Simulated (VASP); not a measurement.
# ScAu2 (I4/mmm) in VASP: relaxation of cell and atoms with PBEsol

Aim: the relaxation of cell and atoms of ScAu2 with PBEsol.

All numbers are computed with VASP 6.6.1; they aren't measurements. Logs are shortened: lines on timing, memory, paths and dates and some standing lists are left out, and cuts for length are marked.

## Step 1: The cell of the first run

It takes space group I4/mmm (No. 139, tetragonal). Conventional cell: a = 3.344 Å, b = 3.344 Å, c = 8.350 Å, α = 90.00°, β = 90.00°, γ = 90.00°. Within 3.6 Å of Sc (site symmetry 4/mmm) lie 10 Au at 2.73 to 2.81 Å and 4 Sc at 3.34 Å. Within 3.6 Å of Au (site symmetry 4mm) lie 5 Sc at 2.73 to 2.81 Å and 9 Au at 2.74 to 3.34 Å.

## Step 2: Relaxation of cell and atoms, PBEsol, target pressure 25 GPa, at which the enthalpy is minimised

The input, INCAR:

```
  PREC = Accurate
  ENCUT = 600
  EDIFF = 1E-7
  ISMEAR = 0
  SIGMA = 0.1
  LREAL = F
  LASPH = T
  NELM = 100
  ALGO = Normal
  ISIF = 3
  LWAVE = F
  LCHARG = F
  GGA = PS
  IBRION = 2
  NSW = 70
  EDIFFG = -0.008
  PSTRESS = 250.0
```

The input, KPOINTS:

```
Automatic mesh
0
Gamma
  16 16 16
```

The input, POSCAR:

```
ScAu2
1.0
   -1.6720015190      1.6720015190      4.1751109043
    1.6720015190     -1.6720015190      4.1751109043
    1.6720015190      1.6720015190     -4.1751109043
Sc Au
1 2
Direct
    0.0000000000      0.0000000000      0.0000000000
    0.6638443758      0.6638443758      0.0000000000
    0.3361556242      0.3361556242      0.0000000000
```

Potentials or basis: VASP PAW PBE potentials, release 64 (Sc_sv, Au).

Command:

```console
> cat potpaw_PBE.64/Sc_sv/POTCAR potpaw_PBE.64/Au/POTCAR > POTCAR
> mpirun -np 1 vasp_std > vasp.out
```

OUTCAR:

```text
PREC = Accurate
   ENCUT = 600
   EDIFF = 1E-7
   ISMEAR = 0
   LREAL = F
   LASPH = T
   NELM = 100
   ISIF = 3
   GGA = PS
   IBRION = 2
   NSW = 70
   EDIFFG = -0.008
   PSTRESS = 250.0

 ion  position               nearest neighbor table
   1  0.000  0.000  0.000-   2 2.73   3 2.73   2 2.73   3 2.73   2 2.73   3 2.73   3 2.73   2 2.73
                             2 2.81   3 2.81
   2  0.664  0.664  0.000-   1 2.73   1 2.73   1 2.73   1 2.73   3 2.74   3 2.77   3 2.77   3 2.77
                             3 2.77   1 2.81
   3  0.336  0.336  0.000-   1 2.73   1 2.73   1 2.73   1 2.73   2 2.74   2 2.77   2 2.77   2 2.77
                             2 2.77   1 2.81

  LATTYP: Found a body centered tetragonal cell.
 ALAT       =     3.3440030380
 C/A-ratio  =     2.4970736311

  Lattice vectors:

 A1 = (  -1.6720015190,   1.6720015190,   4.1751109043)
 A2 = (   1.6720015190,  -1.6720015190,   4.1751109043)
 A3 = (   1.6720015190,   1.6720015190,  -4.1751109043)

Analysis of symmetry for initial positions (statically):
=====================================================================
 Subroutine PRICEL returns:
 Original cell was already a primitive cell.

 Routine SETGRP: Setting up the symmetry group for a
 body centered tetragonal supercell.

 Subroutine GETGRP returns: Found 16 space group operations
 (whereof 16 operations were pure point group operations)
 out of a pool of 16 trial point group operations.

The static configuration has the point symmetry D_4h.

Analysis of symmetry for dynamics (positions and initial velocities):
=====================================================================
 Subroutine PRICEL returns:
 Original cell was already a primitive cell.

 Routine SETGRP: Setting up the symmetry group for a
 body centered tetragonal supercell.

 Subroutine GETGRP returns: Found 16 space group operations
 (whereof 16 operations were pure point group operations)
 out of a pool of 16 trial point group operations.

The dynamic configuration has the point symmetry D_4h.

 Subroutine INISYM returns: Found 16 space group operations
 (whereof 16 operations are pure point group operations),
 and found     1 'primitive' translations

----------------------------------------------------------------------------------------

                                     Primitive cell

  volume of cell :      46.6876

  direct lattice vectors                    reciprocal lattice vectors
    -1.672001519  1.672001519  4.175110904     0.000000000  0.299042791  0.119757298
     1.672001519 -1.672001519  4.175110904     0.299042791  0.000000000  0.119757298
     1.672001519  1.672001519 -4.175110904     0.299042791  0.299042791  0.000000000

  length of vectors
     4.798200623  4.798200623  4.798200623     0.322131031  0.322131031  0.422910370

  position of ions in fractional coordinates (direct lattice)
     0.000000000  0.000000000  0.000000000
     0.663844376  0.663844376  0.000000000
     0.336155624  0.336155624  0.000000000

  ion indices of the primitive-cell ions
   primitive index   ion index
                 1           1
                 2           2
                 3           3

----------------------------------------------------------------------------------------

 KPOINTS: Automatic mesh

Automatic generation of k-mesh.
 Grid dimensions read from file:
 generate k-points for:   16   16   16

 Generating k-lattice:

  Cartesian coordinates                     Fractional coordinates (reciprocal lattice)
     0.000000000  0.018690174  0.007484831     0.062500000  0.000000000  0.000000000
     0.018690174  0.000000000  0.007484831     0.000000000  0.062500000  0.000000000
     0.018690174  0.018690174  0.000000000     0.000000000  0.000000000  0.062500000

  Length of vectors
     0.020133189  0.020133189  0.026431898

  Shift w.r.t. Gamma in fractional coordinates (k-lattice)
     0.000000000  0.000000000  0.000000000

 Subroutine IBZKPT returns following result:
 ===========================================

 Found    349 irreducible k-points:

 Following reciprocal coordinates:
            Coordinates               Weight
  0.000000  0.000000  0.000000      1.000000
  0.062500  0.000000  0.000000      8.000000
  0.125000  0.000000  0.000000      8.000000
  0.187500  0.000000 -0.000000      8.000000
  0.250000  0.000000  0.000000      8.000000
  0.312500 -0.000000  0.000000      8.000000
[... 16 lines left out ...]
 -0.125000  0.062500  0.000000     16.000000
 -0.062500  0.062500  0.000000      4.000000
 [... further k-points ...]
   k-points           NKPTS =    349   k-points in BZ     NKDIM =    349   number of bands    NBANDS=     20
   number of dos      NEDOS =    301   number of ions     NIONS =      3
   total plane-waves  NPLWV =  64000
   dimension x,y,z NGX =    40 NGY =   40 NGZ =   40
   dimension x,y,z NGXF=    80 NGYF=   80 NGZF=   80
   ions per type =               1   2
   NGX,Y,Z   is equivalent  to a cutoff of  13.86, 13.86, 13.86 a.u.
   NGXF,Y,Z  is equivalent  to a cutoff of  27.72, 27.72, 27.72 a.u.
 SYSTEM =  unknown system
   PREC   = accura    normal or accurate (medium, high low for compatibility)
   ISTART =      0    job   : 0-new  1-cont  2-samecut
   ICHARG =      2    charge: 1-file 2-atom 10-const
   ISPIN  =      1    spin polarized calculation?
   LNONCOLLINEAR =      F non collinear calculations
   LSORBIT =      F    spin-orbit coupling
   LASPH  =      T    aspherical Exc in radial PAW
   ENCUT  =  600.0 eV  44.10 Ry    6.64 a.u.   9.58  9.58  9.58*2*pi/ulx,y,z
   NELM   =    100;   NELMIN=  2; NELMDL= -5     # of ELM steps
   EDIFF  = 0.1E-06   stopping-criterion for ELM
   LREAL  =      F    real-space projection
   EDIFFG = -.8E-02   stopping-criterion for IOM
   NSW    =     70    number of steps for IOM
   IBRION =      2    ionic relax: 0-MD 1-quasi-New 2-CG
   NFREE  =      1    steps in history (QN), initial steepest desc. (CG)
   ISIF   =      3    stress and relaxation
   ISYM   =      2    0-nonsym 1-usesym 2-fastsym
   POTIM  = 0.5000    time-step for ionic-motion
   TEBEG  =    0.0;   TEEND  =   0.0 temperature during run
   PSTRESS=  250.0 pullay stress
   NELECT =      33.0000    total number of electrons
   NUPDOWN=      -1.0000    fix difference up-down
   EMIN   =  10.00;   EMAX   =-10.00  energy-range for DOS
   EFERMI =   0.00;   METHOD = LEGACY
   ISMEAR =     0;   SIGMA  =   0.10  broadening in eV -4-tet -1-fermi 0-gaus
   EFERMI_NEDOS =   21; number of points for ismear=-14 and -15
   IALGO  =     38    algorithm
   IMIX   =      4    mixing-type and parameters
     AMIX     =   0.40;   BMIX     =  1.00
     AMIX_MAG =   1.60;   BMIX_MAG =  1.00
  volume/ion in A,a.u.               =      15.56       105.02
  Fermi-wavevector in a.u.,A,eV,Ry     =   1.458296  2.755780 28.934522  2.126627
  Thomas-Fermi vector in A             =   2.574997
   LORBIT       =      0    0 simple, 1 ext, 2 COOP (PROOUT), +10 PAW based schemes
   GGA     = PS    functional components
   LHFCALC =     F    Hartree Fock is set to
   AEXX    =    0.0000 exact exchange contribution
   IVDW    =     0    specifies the selected vdW correction
   LEPSILON=     F    determine dielectric tensor
   LRPA    =     F    only Hartree local field effects (RPA)
 conjugate gradient relaxation of ions
 non-spin polarized calculation
 Gauss-broadening in eV      SIGMA  =   0.10
  energy-cutoff  :      600.00
  volume of cell :       46.69
 maximum number of plane-waves:      1583
   NGX = 19   NGY = 19   NGZ = 19

--------------------------------------- Ionic step        1  -------------------------------------------

 number of electron      33.0000000 magnetization

 Free energy of the ion-electron system (eV)
  ---------------------------------------------------
  ext. energy  EPLUGINS =         0.00000000
  ---------------------------------------------------
  free energy    TOTEN  =       -16.50737858 eV

  energy without entropy =      -16.50237067  energy(sigma->0) =      -16.50487463

------------------------ aborting loop because EDIFF is reached ----------------------------------------

  FORCE on cell =-STRESS in cart. coord.  units (eV):
  Direction    XX          YY          ZZ          XY          YZ          ZX
  --------------------------------------------------------------------------------------
  -------------------------------------------------------------------------------------
  Total        7.6408495      7.6408495      8.1566821      0.0000000     -0.0000000      0.0000000
  in kB      262.2109874    262.2109874    279.9128111      0.0000000     -0.0000000      0.0000000
  external PRESSURE =      18.1115953 kB  Pullay stress =     250.0000000 kB

 VOLUME and BASIS-vectors are now :
 -----------------------------------------------------------------------------
  energy-cutoff  :      600.00
  volume of cell :       46.69
      direct lattice vectors                 reciprocal lattice vectors
    -1.672001519  1.672001519  4.175110904     0.000000000  0.299042791  0.119757298
     1.672001519 -1.672001519  4.175110904     0.299042791  0.000000000  0.119757298
     1.672001519  1.672001519 -4.175110904     0.299042791  0.299042791  0.000000000
[... 165 lines left out ...]
  FREE ENERGIE OF THE ION-ELECTRON SYSTEM (eV)
  ---------------------------------------------------
  free  energy   TOTEN  =       -16.5574801671 eV

  energy  without entropy=      -16.5522787644  energy(sigma->0) =      -16.55487947

  enthalpy is  TOTEN    =        -9.2253012155 eV   P V=        7.3321789517

--------------------------------------- Ionic step        6  -------------------------------------------

 number of electron      33.0000000 magnetization

 Free energy of the ion-electron system (eV)
  ---------------------------------------------------
  ext. energy  EPLUGINS =         0.00000000
  ---------------------------------------------------
  free energy    TOTEN  =       -16.55702789 eV

  energy without entropy =      -16.55183224  energy(sigma->0) =      -16.55443006

 E-fermi :   9.7449     XC(G=0): -12.9434

 val. band max:        9.7427604218   @ k =  -0.2500   0.2500   0.0625
 cond. band min:       9.7571602653   @ k =  -0.1250   0.2500   0.0625
 fundamental gap:      0.0143998435
 Fermi energy:         9.7448680422

 k-point     1 :       0.0000    0.0000    0.0000
  band No.  band energies     occupation
      1     -39.2654      2.00000
      2     -18.0761      2.00000
      3     -17.9844      2.00000
      4     -17.9844      2.00000
      5      -0.1116      2.00000
      6       2.8743      2.00000
[... 12 lines left out ...]
     19      11.2263      0.00000
     20      12.6612      0.00000
[... 507 lines left out ...]
 k-point    24 :      -0.0625    0.0625    0.0000
  band No.  band energies     occupation
      1     -39.2640      2.00000
      2     -18.0740      2.00000
      3     -17.9926      2.00000
      4     -17.9913      2.00000
      5       0.0247      2.00000
      6       2.9169      2.00000
[... 12 lines left out ...]
     19      11.1853      0.00000
     20      13.0947      0.00000

 [... further k-points ...]

------------------------ aborting loop because EDIFF is reached ----------------------------------------

  FORCE on cell =-STRESS in cart. coord.  units (eV):
  Direction    XX          YY          ZZ          XY          YZ          ZX
  --------------------------------------------------------------------------------------
  -------------------------------------------------------------------------------------
  Total        7.3329951      7.3329951      7.3381833      0.0000000     -0.0000000     -0.0000000
  in kB      250.0439344    250.0439344    250.2208423      0.0000000     -0.0000000     -0.0000000
  external PRESSURE =       0.1029037 kB  Pullay stress =     250.0000000 kB

 VOLUME and BASIS-vectors are now :
 -----------------------------------------------------------------------------
  energy-cutoff  :      600.00
  volume of cell :       46.99
      direct lattice vectors                 reciprocal lattice vectors
    -1.671448158  1.671448158  4.204649909     0.000000000  0.299141794  0.118915965
     1.671448158 -1.671448158  4.204649909     0.299141794  0.000000000  0.118915965
     1.671448158  1.671448158 -4.204649909     0.299141794  0.299141794  0.000000000

 POSITION                                       TOTAL-FORCE (eV/Angst)
 -----------------------------------------------------------------------------------
      1.67145      1.67145      4.20465         0.000000      0.000000      0.000000
      0.00000      0.00000      5.58300         0.000000      0.000000     -0.003412
      0.00000      0.00000      2.82630        -0.000000     -0.000000      0.003412
 -----------------------------------------------------------------------------------
    total drift:                               -0.000000     -0.000000     -0.000000

  FREE ENERGIE OF THE ION-ELECTRON SYSTEM (eV)
  ---------------------------------------------------
  free  energy   TOTEN  =       -16.5570278860 eV

  energy  without entropy=      -16.5518322401  energy(sigma->0) =      -16.55443006

  enthalpy is  TOTEN    =        -9.2253212244 eV   P V=        7.3317066616

 reached required accuracy - stopping structural energy minimisation
```

Wall time 32 min (1 thread of Intel Xeon Platinum 8259CL at 2.50GHz (Skylake/Cascade Lake), shared host); peak memory 0.57 GiB.

What came out:

* Free energy: -16.5570 eV
* Relaxed volume: 15.66 Å³/atom
* Relaxed cell: a = 4.824 Å, b = 4.824 Å, c = 4.824 Å, α = 139.45°, β = 139.45°, γ = 58.69°
* Space group after relaxing (to 0.1 Å): I4/mmm (No. 139)
* Energy change on relaxing (the run minimises the enthalpy): -16.5 meV/atom
* Ionic steps: 6
* Pressure after relaxing: 25.0 GPa
* Largest force after relaxing: 0.003 eV/Å
* Band gap on the k mesh: zero (an odd number of electrons rules out a gap without spin polarisation)

Forces in eV/Å, atoms in the order of the input:
```
Sc   0.000  0.000  0.000
Au   0.000  0.000 -0.003
Au   0.000  0.000  0.003
```

Step by step:
```tsv
step	energy change (eV)	largest force (eV/Å)	pressure (GPa)	volume (Å³)
1	0.0000	0.0414	26.81	46.69
2	-0.1764	0.0421	20.31	47.89
3	-0.0587	0.0138	24.76	47.05
4	-0.0503	0.0193	24.99	46.99
5	-0.0501	0.0200	25.00	46.99
6	-0.0496	0.0034	25.01	46.99
```

Final structure:
```yaml
crystal:
  lattice:
    - [-1.67145, 1.67145, 4.20465]
    - [1.67145, -1.67145, 4.20465]
    - [1.67145, 1.67145, -4.20465]
  atoms:
    - { symbol: Sc, position: [0.00000, 0.00000, 0.00000] }
    - { symbol: Au, position: [0.66391, 0.66391, 0.00000] }
    - { symbol: Au, position: [0.33609, 0.33609, 0.00000] }
```

Levels at points of the mesh, in eV from the Fermi level:
```
           k point  band 13  band 14  band 15  band 16  band 17  band 18  band 19  band 20
(0.00, 0.00, 0.00)    -4.70    -4.70    -3.37    -0.97     1.38     1.48     1.48     2.92
(0.50, 0.00, 0.00)    -4.19    -3.22    -3.14    -2.32     0.23     0.90     2.17     2.56
(0.50, 0.50, 0.00)    -3.70    -3.61    -2.63    -1.47    -1.08     2.04     2.24     2.44
(0.50, 0.50, 0.50)    -3.95    -3.95    -3.85    -2.74     1.11     2.94     2.94     3.10
```

Caveat: the cell is relaxed towards a set pressure, so the run minimises the enthalpy, not the energy; the PAW data sets were made with another functional, which shifts forces and pressure a little; spin-orbit coupling is left out, which moves the levels of the heavy elements.
